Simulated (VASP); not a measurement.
# Settings for BePd: energy along a vibration (SMASS = -2)

BePd, Pm-3m (no. 221), atoms displaced along the mode, 2 atoms in the cell. LDA, energy along a line of displacements; PAW potentials Pd, Be (LDA set). VASP 6.6.1.

Wanted: harmonic frequency within 1 %.

Space group without the displacement: Pm-3m (no. 221); Mode: optical mode at Gamma along [111].

POSCAR of the starting run:
```
BePd
1.0
    2.8130000000      0.0000000000      0.0000000000
    0.0000000000      2.8130000000      0.0000000000
    0.0000000000      0.0000000000      2.8130000000
Pd Be
1 1
Direct
    0.4987180747      0.4987180747      0.4987180747
    0.0151375633      0.0151375633      0.0151375633

    0.0009015140   0.0009015140   0.0009015140
   -0.0106454914  -0.0106454914  -0.0106454914
```

The series start from k mesh: 7 × 7 × 7; Cutoff (eV): 330; Step along the mode (Å): 0.02; Electronic threshold (eV): 1e-7. Each series keeps the choices made before it, and each single choice may use up half of a tolerance.

## k mesh

| k mesh | Harmonic frequency (THz) | Time (s) |
|---|---|---|
| 3 × 3 × 3 | 8.433 | 6.6 |
| 4 × 4 × 4 | 10.94 | 13 |
| 5 × 5 × 5 | 10.38 | 18 |
| 7 × 7 × 7 | 10.53 | 35 |
| 8 × 8 × 8 | 10.59 | 48 |
| 11 × 11 × 11 | 10.58 | 118 |
| 14 × 14 × 14 (reference) | 10.51 | 215 |

## Cutoff (eV)

| Cutoff (eV) | Harmonic frequency (THz) | Time (s) |
|---|---|---|
| 180 | 8.749 | 54 |
| 220 | 10.21 | 122 |
| 250 | 10.49 | 133 |
| 290 | 10.5 | 112 |
| 330 | 10.51 | 215 |
| 380 (reference) | 10.53 | 264 |

## Electronic threshold (eV)

| Electronic threshold (eV) | Harmonic frequency (THz) | Time (s) |
|---|---|---|
| 0.001 | 10.46 | 79 |
| 0.0001 | 10.46 | 102 |
| 1e-5 | 10.46 | 100 |
| 1e-6 | 10.46 | 149 |
| 1e-7 | 10.46 | 133 |
| 1e-8 (reference) | 10.46 | 219 |

## Question

The rows run from the loosest to the tightest. For each series: choose the loosest value from which every tighter one stays within half of the tolerance.

## Answer

- k mesh: 14 × 14 × 14, the tightest run, since the next looser one is off by more than half of the tolerance (convergence isn't shown beyond it)
- Cutoff (eV): 250
- Electronic threshold (eV): 0.001

Also changed on the way, by series that aren't shown: Step along the mode (Å): 0.08.

## All choices together

| Input | Harmonic frequency (THz) | Time (s) |
|---|---|---|
| defaults on a coarse mesh (naive) | 10.94 | 2.3 |
| chosen settings | 10.46 | 79 |
| reference settings throughout | 10.53 | 311 |

The chosen settings stay within the tolerance of the reference run, but the reference itself isn't shown to be converged in: k mesh.

## The input

INCAR:
```
SYSTEM = BePd
  ALGO = Normal
  EDIFF = 0.001
  ENCUT = 250
  GGA = CA
  IBRION = 0
  ISMEAR = 1
  ISYM = 0
  IWAVPR = 11
  KPAR = 2
  LASPH = .TRUE.
  LCHARG = .FALSE.
  LREAL = .FALSE.
  LWAVE = .FALSE.
  NELMIN = 4
  NSW = 9
  POTIM = 1
  PREC = Accurate
  SIGMA = 0.15
  SMASS = -2
```

KPOINTS:
```
Automatic mesh
0
Gamma
  14 14 14
  0 0 0
```

POSCAR:
```
BePd
1.0
    2.8130000000      0.0000000000      0.0000000000
    0.0000000000      2.8130000000      0.0000000000
    0.0000000000      0.0000000000      2.8130000000
Pd Be
1 1
Direct
    0.4948722987      0.4948722987      0.4948722987
    0.0605502533      0.0605502533      0.0605502533

    0.0036060559   0.0036060559   0.0036060559
   -0.0425819656  -0.0425819656  -0.0425819656
```

Commands:
```
cat potpaw_LDA.64/Pd/POTCAR potpaw_LDA.64/Be/POTCAR > POTCAR
mpirun -np 2 vasp_std > vasp.out
```

Limits: NELMIN = 4 forces that many electronic steps, so a loose EDIFF looks better here than it is.

The chosen input took VASP 6.6.1 79 s on 2 cores (Intel Xeon Platinum 8259CL @ 2.50GHz (Skylake/Cascade Lake)), a shared host.

## An input that fails: SMASS left out, so the atoms move under their forces

It runs to its end, but against the unchanged starting input it is off by 4.4 % in the harmonic frequency.

Changes against the starting input:
```
- SMASS = -2
```
